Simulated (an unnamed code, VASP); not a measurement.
## Al32HO48 (start site: H_i (bond centre, by O)): VASP beside the unnamed code

One calculation is typed for both programs; each brings its own data sets. How far apart do they land? The cell is taken from a series of runs on this material, whose earlier steps may have relaxed, scaled, displaced or heated it; both programs get it as it stands.

Program: the unnamed code. Level of theory: plane waves, with VASP 6.6.1 beside it; r2SCAN. Results are calculated unless marked as measured.

## Step 1: The structure

The cell holds 81 atoms: 32 Al, 48 O and 1 H. Cell: a = 10.280 Å, b = 10.280 Å, c = 10.280 Å, α = 55.3°, β = 55.3°, γ = 55.3°. It derives from Al2O3 (Al2O3 (R-3c)). Nearest the centre at fractional (0.526, 0.352, 0.449): Al2 at 0.93 Å, O61 at 0.96 Å, H81 at 1.70 Å, O42 at 2.14 Å, O59 at 2.21 Å, O44 at 2.25 Å, Al23 at 2.26 Å, O46 at 2.27 Å.

Coordinates:

```xyz
81
Lattice="4.7739 2.7562 8.6765 -4.7739 2.7562 8.6765 0.0000 -5.5124 8.6765" Properties=species:S:1:pos:R:3 pbc="T T T"
Al    0.0121    0.0045    8.4170
Al    0.0121    0.0045   11.0725
Al    0.0122    0.0045    1.9062
Al    0.0121    0.0045    4.5633
Al    0.0152   -2.7658   12.7543
Al    0.0152   -2.7579   15.4159
Al    0.0101   -2.7518    6.2449
Al    0.0110   -2.7523    8.9029
Al   -2.3886    1.3870   12.7543
Al   -2.3816    1.3830   15.4158
Al   -2.3739    1.3844    6.2449
Al   -2.3748    1.3838    8.9030
Al   -2.3758   -1.3730   17.0868
Al   -2.3758   -1.3719   19.7448
Al   -2.3787   -1.3794   10.5739
Al   -2.3854   -1.3833   13.2355
Al    2.4098    1.3923   12.7543
Al    2.4028    1.3883   15.4158
Al    2.4001    1.3809    6.2449
Al    2.4001    1.3819    8.9030
Al    2.3990   -1.3749   17.0867
Al    2.3981   -1.3754   19.7448
Al    2.4059   -1.3740   10.5739
Al    2.4129   -1.3780   13.2354
Al    0.0131    2.7613   17.0867
Al    0.0141    2.7606   19.7448
Al    0.0090    2.7669   10.5739
Al    0.0091    2.7747   13.2354
Al    0.0122    0.0044   21.4265
Al    0.0121    0.0045   24.0836
Al    0.0122    0.0045   14.9174
Al    0.0121    0.0045   17.5727
O     0.9307   -1.3703    5.4051
O     1.6682    0.1171    7.5756
O    -1.6377   -0.1036    5.4051
O     0.7435    1.4873    5.4051
O    -0.7184   -1.4861    7.5756
O    -0.9136    1.3824    7.5756
O     0.9367   -4.1289    9.7431
O     1.6698   -2.6351   11.9100
O    -1.6492   -2.8703    9.7337
O     0.7430   -1.2596    9.7437
O    -0.7207   -4.2478   11.9108
O    -0.9301   -1.4171   11.8833
O    -1.4481    0.0034    9.7436
O    -0.7480    1.5312   11.8833
O    -4.0299    1.2704    9.7431
O    -1.6470    2.8806    9.7337
O    -3.1027   -0.1113   11.9100
O    -3.3040    2.7654   11.9108
O    -1.4450   -2.7509   14.0797
O    -0.7171   -1.2606   16.2461
O    -4.0368   -1.4870   14.0790
O    -1.6900    0.1096   14.1064
O    -3.1052   -2.8629   16.2466
O    -3.3082    0.0059   16.2561
O     3.3324    0.0031    9.7337
O     4.0612    1.4960   11.9107
O     0.7413    1.2695    9.7436
O     3.1295    2.8719    9.7432
O     1.7146   -0.1007   11.8830
O     1.4692    2.7599   11.9101
O     3.3283   -2.7564   14.0790
O     4.0540   -1.2615   16.2466
O     0.7723   -1.5225   14.1066
O     3.1269    0.1203   14.0797
O     1.6711   -2.8718   16.2561
O     1.4724    0.0056   16.2462
O     0.9543    1.4262   14.1066
O     1.6734    2.8793   16.2560
O    -1.6456    2.6440   14.0797
O     0.7450    4.2567   14.0790
O    -0.7189    1.2685   16.2462
O    -0.9125    4.1379   16.2465
O     0.9377   -1.3735   18.4141
O     1.6620    0.1126   20.5846
O    -1.6440   -0.1082   18.4142
O     0.7426    1.4951   18.4142
O    -0.7192   -1.4784   20.5846
O    -0.9063    1.3791   20.5847
H     0.0126    0.0041   12.9951
```

## Step 2: unnamed code: single point, r2SCAN

The unnamed code runs on its default PAW (the set named soft_2) files.

With cell and atoms fixed, the geometry can't cause a difference; cores, projectors, grids and the points listed under the comparison can.

Input file input.yaml:

```yaml
crystal:
  checkpoint: "../q0_M1.relax.run"
  host: checkpoint
basis:
  ecutwfc: 500
  xc_grid: 2
hamiltonian:
  xc: r2scan
kpoints:
  mp_grid: { grid: [1, 1, 1], shift: [0.25, 0.25, 0.25] }
magnetization:
  spin_polarized: true
  initial_magnetization: 1
  spin_locking: { lock_magnetization: hard }
scf:
  occupations: { method: fermi_dirac, width: 0.01 }
  max_iter: 80
output:
  forces: true
  eigenvalues: true
  charged_corrections:
    epsilon: [3.3, 3.3, 3.26]
    static_epsilon: [9.72, 9.72, 11.81]
    defect_position: [0.525524, 0.35206, 0.448988]
  eigenstates: { localisation: true }
  populations: true
  efg: {}
checkpoint:
  write: "../q0_M1.r2scan.run"
  compress: false
  write_wavefunctions: false
  write_every: 100000
```

The run is started by

```
dft run input.yaml --threads 8 --pin off --max-ram 22609MiB --backend cpu --events-out ev --progress --plain --runs-dir out
```

Numbers of over 12 decimals in the logs are rounded to 6 here.

Output:

```text
Warning: This run holds its total moment fixed (magnetization.spin_locking.lock_magnetization: hard) and mixes its density by anderson or broyden (scf.mixing.algorithm, typed or taken by auto). Slabs with a fixed moment have converged under broyden above another state at the same moment, at the default mixing steps and at smaller ones, and under scf.lower_state_search: standard, light or off a state that such a mixer [...]
crystal.checkpoint: the structure is that of <dir>, a `relax` run, at its step 13: its result, under pbesol at a charge of 0 e; 81 atoms read, 1 with a starting moment; this deck's functional is r2scan; this run starts in the magnetic order that was found there; no density is read with it (checkpoint.read); crystal.structure_sha256 for this input is
Engine: dft, aarch64-unknown-linux-gnu
Pseudopotentials: kind: paw
Pseudopotential: Al, paw, valence charge 3, recommended cutoff 500 eV (meta_gga), Al.paw
Pseudopotential: O, paw, valence charge 6, recommended cutoff 500 eV (meta_gga), O.paw
Pseudopotential: H, paw, valence charge 1, recommended cutoff 500 eV (meta_gga), H.paw
Functional definition: r2SCAN
  parameter k0 = 0.174
  parameter k1 = 0.065
  parameter a1 = 4.9479
  exchange = r2scan_x(k0 = k0, k1 = k1, a1 = a1)
  correlation = r2scan_c
Crystal: 81 atoms, lattice volume = 684.980 Å³
Basis set: ecut = 500 eV, 17407 PW (Γ), exchange–correlation on 150×150×150 points (8 copies of the dense FFT grid, shifted against one another)
Bands: 274, of which v1, the nominal top of the filled ones, is band 193 counted from 1 (192 counted from 0)
Symmetry: 1 space group operations
Space group: P1 (ITA 1), of the structure as read, at distance tolerance 8.8e-5 Å
Magnetic group: BNS 1.1 (UNI 1), of the structure as read, at distance tolerance 8.8e-5 Å
k-points: 1
Non-local potential: Al, projectors of the file, l = 0: 2, l = 1: 2, l = 2: 1
Non-local potential: O, projectors of the file, l = 0: 2, l = 1: 2, l = 2: 1
Non-local potential: H, projectors of the file, l = 0: 2, l = 1: 1
PAW form: soft (Blöchl's): semilocal exchange-correlation on the pseudo side does not see the compensation charge
PAW frozen core: Al, regenerated for the run's functional (the file was generated under x = pbe(κ = 0.804, μ = 0.219515), c = pbe(β = 0.066725))
PAW frozen core: O, regenerated for the run's functional (the file was generated under x = pbe(κ = 0.804, μ = 0.219515), c = pbe(β = 0.066725))
PAW one-centre angular grid: Al, 302 points (default); XC on 160 Gauss nodes
PAW one-centre angular grid: O, 302 points (default); XC on 160 Gauss nodes
PAW one-centre angular grid: H, 302 points (default); XC on 160 Gauss nodes
Initial density: superposition of atomic densities (chi_scale 0.1, normalization cell, long waves kept (reshape's long-wave potential 0.07 eV rms))
Starting moments: Σ|m| = 1 μB on 1 of 81 sites
Initial wavefunctions: pseudopotential atomic-orbital guess
Functional: x = r2scan, c = r2scan; τ floored in thin density (d = 2e-4 eV/Å³)
SCF iter   1: F=—  HF=-44752.761794 eV  |F-HF|=—  |Δ(HF+E_count)|=         —  Δρ=6.40e-2 (↑6.40e-2 ↓6.30e-2)  dr2=1.07e2  dr2_τ=3.64e0  dr2_m=4.13e-2  M=1.000 μB ∫|m|=1.010 μB  β_m=1.20  ethr=3.10e-3  ⟨swp⟩=6.5  Hψ=2474  notcnv=0  defer=101
preconditioner: auto → Resta (q_TF=auto, 2.478 Å⁻¹)  ε∞=3.0  [insulator: Δε(μ)=5.245 eV  Ē_g=19.686 eV  σ=0.010 eV  W_gap=1.00  n_scr=174 (ndim 8)  ℏωp=27.8 eV  f_vac=0.000  D(μ)=0.00/eV (n_scr^D=0)  ε∞_Penn≈3.0]
spin=Collinear: Resta preconditioning applied to the charge; magnetization (m = ρ↑ − ρ↓) channel mixes plain (no charge-response kernel on spin).
SCF iter   2: F=—  HF=-44737.392539 eV  |F-HF|=—  |Δ(HF+E_count)|=    1.54e1  Δρ=3.30e-2 (↑3.30e-2 ↓3.29e-2)  dr2=3.00e1  dr2_τ=3.72e-1  dr2_m=6.46e-4  M=1.000 μB ∫|m|=1.091 μB  β_m=1.20  ethr=3.10e-3  ⟨swp⟩=3.0  Hψ=1029  notcnv=0  defer=153  κ⁻¹=1.0e0(r=1)
SCF iter   3: F=—  HF=-44736.895719 eV  |F-HF|=—  |Δ(HF+E_count)|=   4.97e-1  Δρ=1.75e-2 (↑1.74e-2 ↓1.75e-2)  dr2=4.36e0  dr2_τ=9.13e-2  dr2_m=3.75e-4  M=1.000 μB ∫|m|=1.143 μB  β_m=1.20  ethr=3.10e-3  ⟨swp⟩=3.0  Hψ=880  notcnv=0  defer=155  κ⁻¹=6.0e-2(r=2)
SCF iter   4: F=—  HF=-44737.016541 eV  |F-HF|=—  |Δ(HF+E_count)|=   1.21e-1  Δρ=1.12e-2 (↑1.12e-2 ↓1.12e-2)  dr2=1.41e0  dr2_τ=4.40e-2  dr2_m=4.71e-5  M=1.000 μB ∫|m|=1.150 μB  β_m=1.20  ethr=1.13e-3  ⟨swp⟩=2.5  Hψ=527  notcnv=0  defer=154  κ⁻¹=8.0e-3(r=3)
[...]
atom  78  O  V_zz =    -3.877737   η = 0.5150   by run symmetry: allowed
            electrostatic potential = -625.457450 V   contact ρ = 2149.074555 e/Å³   contact ρ_s (e/Å³): all electrons +0.000497, valence +0.000398
  atom  79  O  V_zz =    -3.819436   η = 0.5870   by run symmetry: allowed
            electrostatic potential = -625.476499 V   contact ρ = 2149.084838 e/Å³   contact ρ_s (e/Å³): all electrons +0.030608, valence +0.030571
  atom  80  O  V_zz =    -3.819089   η = 0.5871   by run symmetry: allowed
            electrostatic potential = -625.476813 V   contact ρ = 2149.085035 e/Å³   contact ρ_s (e/Å³): all electrons +0.030628, valence +0.030593
  atom  81  H  V_zz =    +0.763667   η = 0.0000   by run symmetry: allowed
            electrostatic potential = -45.128410 V   contact ρ = 2.715008 e/Å³   contact ρ_s (e/Å³): all electrons +2.191156, valence +2.211263
--- Band table (eV) ---
  k-point 0 ↑: bands = [... 189 lower, 7.0275, 7.2118, 7.2119, 9.6122, 14.7103, 16.1557, 17.1102, 17.3091, ... 77 higher]
  k-point 0 ↓: bands = [... 189 lower, 7.0390, 7.2248, 7.2249, 12.8844, 14.8089, 16.1940, 17.2025, 17.3243, ... 77 higher]
--- Löwdin populations: 81 sites ---
  site symbol       q [e]    m [muB]
     0     Al      1.6463     0.0004
     1     Al      1.6830     0.0079
     2     Al      1.6467     0.0001
     3     Al      1.6480     0.0012
     4      O      6.8368     0.0008
     5      O      6.8367    -0.0000
     6      O      6.8368     0.0008
     7      O      6.8368     0.0008
     8      O      6.8367    -0.0000
     9      O      6.8367    -0.0000
    10     Al      1.6483    -0.0023
    11     Al      1.6477     0.0019
    12     Al      1.6462    -0.0000
    13     Al      1.6468     0.0003
    14      O      6.8368     0.0000
    15      O      6.8364    -0.0007
    16      O      6.8366     0.0014
    17      O      6.8359    -0.0003
    18      O      6.8372     0.0002
    19      O      6.8267     0.0493
    20     Al      1.6483    -0.0023
    21     Al      1.6477     0.0019
    22     Al      1.6462    -0.0000
    23     Al      1.6468     0.0003
[...]
73     Al      1.6463     0.0004
    74      O      6.8367    -0.0000
    75      O      6.8368     0.0008
    76      O      6.8367    -0.0000
    77      O      6.8367    -0.0000
    78      O      6.8368     0.0008
    79      O      6.8368     0.0008
    80      H      0.9677     0.6677
  spilling = 0.008187 (of n_electrons = 385.000000)
```

Wall time 43 s (8 threads of Arm Neoverse V2, shared host); peak memory 3 GiB.

## Step 3: VASP: single point, r2SCAN

The same cell, functional, mesh and smearing now go to VASP, with its own data sets.

Lines of VASP's logs that name or quote its potential files are left out.

Input file INCAR:

```
SYSTEM = Al32HO48
PREC = Accurate
ENCUT = 580
EDIFF = 1E-06
NELM = 200
ISMEAR = -1
SIGMA = 0.01
LREAL = Auto
ALGO = Normal
METAGGA = R2SCAN
LASPH = .TRUE.
NBANDS = 256
ISPIN = 2
MAGMOM = 0 0 0 0 -0 0 -0 0 -0 0 -0 0 0 -0 0 -0 -0 0 -0 0 0 -0 0 -0 0 -0 0 -0 0 0 0 0 0 -0 0 0 -0 -0 0 -0 0 -0 0 0.05 -0 0.05 0 0 -0 0 -0 -0 0 0.05 0 0 0 0 -0 0 0.05 -0 0 0 0.05 -0 0 -0 0.05 0 -0 0 -0 0 -0 0 -0 -0 0 0 0.58
LORBIT = 11
LWAVE = .FALSE.
LCHARG = .FALSE.
ISIF = 2
ISYM = 0
NUPDOWN = 1
GGA_COMPAT = .FALSE.
LMIXTAU = .TRUE.
NCORE = 2
```

Input file POSCAR:

```
Al32HO48
1.0
    4.7738674274      2.7561936443      8.6765380597
   -4.7738674274      2.7561936443      8.6765380597
    0.0000000000     -5.5123872885      8.6765380597
Al O H
32 48 1
Direct
    0.3249001022      0.3223643852      0.3228218867
    0.4269240121      0.4243799769      0.4248381834
    0.0747753446      0.0722243777      0.0726912302
    0.1768520947      0.1743133750      0.1747647868
    0.3243365416      0.3211471503      0.8244894732
    0.4270619150      0.4238873281      0.9257813541
    0.0745736188      0.0724492755      0.5727186633
    0.1767500475      0.1744530219      0.6748902507
    0.3236907911      0.8240370227      0.3222507386
    0.4264260176      0.9253162130      0.4249855424
    0.0749869679      0.5722635427      0.0724902412
    0.1769798601      0.6744377994      0.1746784101
    0.3245733454      0.8222515660      0.8224833106
    0.4267548314      0.9244323865      0.9244688874
    0.0736813355      0.5719493031      0.5730512565
    0.1749869709      0.6746736715      0.6757711572
    0.8265755163      0.3217917719      0.3216046255
    0.9278574114      0.4245301724      0.4243380135
    0.5747991957      0.0720383310      0.0729069020
    0.6769749099      0.1742192975      0.1749082967
    0.8245576739      0.3220369479      0.8227096733
    0.9265486360      0.4242127488      0.9248945512
    0.5751233392      0.0711508651      0.5724010093
    0.6778616644      0.1724314494      0.6751297679
    0.8247832537      0.8220300712      0.3224851914
    0.9269623158      0.9240141759      0.4246825039
    0.5744778540      0.5726000824      0.0716032321
    0.6772108877      0.6753114138      0.1729035763
    0.8247014263      0.8221463015      0.8226289297
    0.9267791430      0.9242387838      0.9246953685
    0.5746395995      0.5720830806      0.5725518495
    0.6766436827      0.6741084201      0.6745659944
    0.2222680289      0.0273159494      0.3733775291
    0.4728404944      0.1233911593      0.2768810523
    0.0298596930      0.3729203717      0.2201812537
    0.3754622984      0.2197186997      0.0277790535
    0.1259274450      0.2764174594      0.4707648508
    0.2789489720      0.4703148002      0.1238452785
    0.2227413894      0.0265270394      0.8736583661
    0.4730953925      0.1233261760      0.7762399616
    0.0276417274      0.3731128463      0.7210842877
    0.3759827868      0.2203432546      0.5266658614
    0.1252344222      0.2762095675      0.9713117094
    0.2734142915      0.4682549630      0.6279166727
    0.2228594343      0.5262009934      0.3739200879
    0.4707753016      0.6274685347      0.2713408127
    0.0290556913      0.8732053821      0.2206606684
    0.3756378610      0.7206331251      0.0255687302
    0.1258634405      0.7757889329      0.4710189453
    0.2787509074      0.9708605709      0.1231446638
    0.2232223348      0.5259077275      0.8735980446
    0.4728018772      0.6230187369      0.7766021857
    0.0281586154      0.8737710253      0.7207211457
    0.3715611323      0.7255682455      0.5286791845
    0.1258062777      0.7762697622      0.9704009756
    0.2783874667      0.9713718577      0.6238111996
    0.7231637328      0.0251074612      0.3735667463
    0.9734057028      0.1226883254      0.2766569013
    0.5287336150      0.3734610687      0.2207909832
    0.8757464776      0.2201993704      0.0269868112
    0.6300179340      0.2708465310      0.4686914616
    0.7783277012      0.4705699410      0.1237781374
    0.7227994120      0.0256115493      0.8742357828
    0.9724824344      0.1232672762      0.7767259420
    0.5307600800      0.3689911442      0.7260788076
    0.8756862342      0.2206810611      0.5263643383
    0.6258911959      0.2758455437      0.9718318662
    0.7786893078      0.4702667966      0.6234703853
    0.7281375905      0.5282277946      0.3694648806
    0.9738980536      0.6233668902      0.2762984006
    0.5284432290      0.8731488065      0.2211409424
    0.8763124658      0.7202628118      0.0260725134
    0.6255522852      0.7761448593      0.4707325253
    0.7788033620      0.9699449123      0.1237208667
    0.7225921378      0.5261628572      0.8735367680
    0.9716951912      0.6235468133      0.7771993886
    0.5287003372      0.8730830719      0.7205185093
    0.8756138007      0.7200645305      0.5266209351
    0.6260861663      0.7767418319      0.9696111872
    0.7792846755      0.9691409615      0.6240242889
    0.5008107368      0.4981677207      0.4987449484
```

Input file KPOINTS:

```
Points of the shifted mesh
1
Reciprocal
 0.2500000000  0.2500000000  0.2500000000 1
```

Potentials, in the order of the species: Al, O and H (PBE family, release 64).

The run is started by

```
mpirun -np 8 vasp_std
```

Output:

```text
[banner, memory and clock lines left out]
running    8 mpi-ranks, on    1 nodes
[...]
|                                                                             |
|               ----> ADVICE to this user running VASP <----                  |
|                                                                             |
|     You enforced a specific xc type in the INCAR file but a different       |
|     [... a line on the potential file left out ...]
|     I HOPE YOU KNOW WHAT YOU ARE DOING!                                     |
|                                                                             |

 LDA part: xc-table for (None), standard interpolation
 POSCAR, INCAR and KPOINTS ok, starting setup
[...]
entering main loop
       N       E                     dE             d eps       ncg     rms          rms(c)
DAV:   1     0.199691833264E+04    0.19969E+04   -0.22373E+05  1024   0.162E+03
DAV:   2    -0.786120399095E+03   -0.27830E+04   -0.27097E+04  1232   0.341E+02
DAV:   3    -0.940223343267E+03   -0.15410E+03   -0.15333E+03  1264   0.820E+01
DAV:   4    -0.941903714195E+03   -0.16804E+01   -0.16769E+01  1232   0.942E+00
[...]
DAV:  22    -0.769830415213E+03    0.32517E-05   -0.62116E-06  1024   0.639E-03    0.108E-03
DAV:  23    -0.769830413601E+03    0.16115E-05   -0.84126E-07   704   0.298E-03    0.666E-04
DAV:  24    -0.769830412976E+03    0.62577E-06   -0.12714E-07   616   0.107E-03
   1 F= -.76983041E+03 E0= -.76983041E+03  d E =-.133269E-13  mag=     1.0000
```

OUTCAR, selected parts (step 3):

```text
  FREE ENERGIE OF THE ION-ELECTRON SYSTEM (eV)
  ---------------------------------------------------
  free  energy   TOTEN  =      -769.8304129757 eV

  energy  without entropy=     -769.8304129757  energy(sigma->0) =     -769.83041298

 magnetization (x)
# of ion       s       p       d       tot
------------------------------------------
    1        0.000   0.000   0.000   0.000
    2       -0.003  -0.001   0.000  -0.003
    3        0.000   0.000   0.000   0.000
    4        0.001   0.000   0.000   0.001
    5       -0.000  -0.000   0.000  -0.001
    6        0.001   0.001   0.000   0.001
    7       -0.000  -0.000   0.000  -0.000
    8        0.000   0.000   0.000   0.000
    9       -0.000  -0.000   0.000  -0.001
   10        0.001   0.001   0.000   0.001
   11       -0.000  -0.000   0.000  -0.000
   12        0.000   0.000   0.000   0.000
   13        0.000   0.000   0.000   0.000
[...]
--------------------------------------------------
tot          0.398   0.270   0.000   0.668
```

The run ends at a pressure of -1.79 GPa, with forces up to 0.11 eV/Å.

## Step 4: Comparison

Known differences besides the potentials themselves: VASP starts from the moments at which the unnamed code ended; VASP keeps PBE cores, the unnamed code makes them for the functional; the cutoff is 500 eV in the unnamed code and 580 eV in VASP (PREC = Accurate, projectors in real space); site moments are counted in spheres of each program's own size. Total energies have different zeros and are not compared.

Both answers:

| quantity | unnamed code | VASP | difference |
| --- | --- | --- | --- |
| total moment, fixed by the input (μB) | 1.00 | 1.00 | 0.00 |
| moment on H81 (μB) | 0.58 | 0.37 | +0.21 |

Forces on 10 of the 81 atoms, those with the largest forces and the largest differences (eV/Å; atoms numbered as in POSCAR):

| atom | unnamed code x, y, z | VASP x, y, z |
| --- | --- | --- |
| Al2 | -0.001, 0.000, -0.101 | -0.002, -0.001, -0.112 |
| Al4 | 0.000, 0.000, -0.011 | 0.000, 0.000, -0.032 |
| Al14 | -0.001, 0.001, -0.018 | -0.002, 0.000, -0.038 |
| Al22 | 0.001, 0.000, -0.018 | 0.001, 0.000, -0.038 |
| Al31 | -0.001, -0.001, 0.101 | -0.001, 0.000, 0.109 |
| O44 | 0.043, 0.027, 0.006 | 0.028, 0.030, 0.006 |
| O46 | 0.005, -0.049, 0.006 | 0.013, -0.039, 0.006 |
| O61 | -0.046, 0.023, 0.009 | -0.041, 0.009, 0.010 |
| O65 | -0.002, 0.053, -0.006 | -0.010, 0.043, -0.007 |
| O69 | -0.041, -0.028, -0.006 | -0.027, -0.030, -0.009 |

The forces differ by 9.5 meV/Å r.m.s., which is 46.0 % of the r.m.s. force of 0.021 eV/Å (both taken over all components).

## Step 5: Results

* difference in moment on H81 (single point, r2SCAN): 0.21 μB
* r.m.s. force difference (single point, r2SCAN): 9.5 meV/Å

What this shows: The r.m.s. force difference is 9.5 meV/Å (single point, r2SCAN), within the 12 meV/Å picked in this series as the mark of a large difference. Such differences can come from data sets, numerical settings and the points named under the comparisons, not from the functional's error against experiment.

[Lines on the potential files, build, host, timing and source positions are cut from VASP's logs without a mark.]

[Logs are printed without paths, hosts, clocks, repeated set-up lines and the standing remarks that a program may print on its own settings, such as how far it seeks lower states.]

[Hosts, paths, dates, database ids (printed as entryN), source tags and the programs' standing remarks are cut or masked in the printed files.]

[VASP runs that did not converge can be left out without a line of their own.]
